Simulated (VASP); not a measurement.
# MgO: convergence, projections on local functions

MgO, Fm-3m (no. 225), 2 atoms in the cell. PBEsol, projections on local functions; PAW potentials Mg, O (PBE set). VASP 6.6.1.

Wanted: filling of the local functions (per spin) within 0.005.

POSCAR:
```
MgO
1.0
    0.0000000000      2.0970013927      2.0970013927
    2.0970013927      0.0000000000      2.0970013927
    2.0970013927      2.0970013927      0.0000000000
Mg O
1 1
Direct
    0.0000000000      0.0000000000      0.0000000000
    0.5000000000      0.5000000000      0.5000000000
```

The series start from Cutoff ENCUT (eV): 500; k mesh: 8 × 8 × 8. Each series keeps the choices made before it, and each single choice may use up half of a tolerance. Times cover all steps of a run.

## Cutoff ENCUT (eV)

| Cutoff ENCUT (eV) | Filling of the local functions (per spin), largest deviation | Time (s) |
|---|---|---|
| 300 | 0.0276 | 7.5 |
| 400 | 0.0157 | 8.4 |
| 500 | 0.0075 | 9.1 |
| 700 (reference) | 0.0000 | 16 |

Chosen: 700; the next looser run is off by more than half of the tolerance, so convergence isn't shown beyond this value.

## k mesh

| k mesh | Filling of the local functions (per spin), largest deviation | Time (s) |
|---|---|---|
| 5 × 5 × 5 | 0.0001 | 11 |
| 8 × 8 × 8 | 0.0000 | 16 |
| 11 × 11 × 11 (reference) | 0.0000 | 27 |

Chosen: 5 × 5 × 5, the loosest value from which every tighter one stays within half of the tolerance.

## All choices together

| Input | Filling of the local functions (per spin), largest deviation | Time (s) |
|---|---|---|
| program defaults, k points 0.5 per Å apart (naive) | 0.0157 | 3.7 |
| chosen settings | 0.0001 | 11 |
| reference settings throughout | 0.0000 | 27 |

The chosen settings stay within the tolerance of the reference run, but the reference itself isn't shown to be converged in: Cutoff ENCUT (eV).

Values of the reference run: Filling of the local functions (per spin): 0.3059, 0.1663, 0.1663, 0.1663, 0.975, 0.9346, 0.9346, 0.9346.

## The input

INCAR.step1:
```
ALGO = Normal ; EDIFF = 1E-6
ENCUT = 700 ; GGA = PS
ISMEAR = 0 ; KPAR = 2
LASPH = True ; LCHARG = False
LREAL = False ; LWAVE = True
NBANDS = 15 ; NELM = 120
PREC = Accurate ; SIGMA = 0.02
```

INCAR.step2:
```
PREC = Accurate
ENCUT = 700
EDIFF = 1E-6
ISMEAR = 0
SIGMA = 0.02
LASPH = True
LREAL = False
ALGO = None
NELM = 1
LCHARG = False
NBANDS = 15
GGA = PS
ISTART = 1
LWAVE = False
LOCPROJ = "1 : s : Pr
1 : p : Pr
2 : s : Pr
2 : p : Pr"
```

INCAR.step3:
```
PREC = Accurate
ENCUT = 700
EDIFF = 1E-6
ISMEAR = 0
SIGMA = 0.02
LASPH = True
LREAL = False
ALGO = None
NELM = 1
LCHARG = False
NBANDS = 15
GGA = PS
ISTART = 1
LWAVE = False
LOCPROJ = "1 : s : Hy 1 2.0
1 : p : Hy 1 2.0
2 : s : Hy 1 2.0
2 : p : Hy 1 2.0"
```

KPOINTS:
```
Automatic mesh
0
Gamma
  5 5 5
  0 0 0
```

Commands (each step's output is kept before the next begins):
```
cat potpaw_PBE.64/Mg/POTCAR potpaw_PBE.64/O/POTCAR > POTCAR
cp INCAR.step1 INCAR
mpirun -np 2 vasp_std > vasp.out
cp INCAR.step2 INCAR
mpirun -np 1 vasp_std > vasp.out
cp INCAR.step3 INCAR
mpirun -np 1 vasp_std > vasp.out
```

Limits: VASP refuses the step with PAW projectors here (LPRJ_READER: function: 2 no projector for highest valence state with L=1 on species 1), and the others go on without it; the functions overlap and don't span all filled states, so the fillings needn't add up to the electrons.

The chosen input took VASP 6.6.1 11 s on 2 cores (Intel Xeon Platinum 8259CL @ 2.50GHz (Skylake/Cascade Lake)), a shared host.
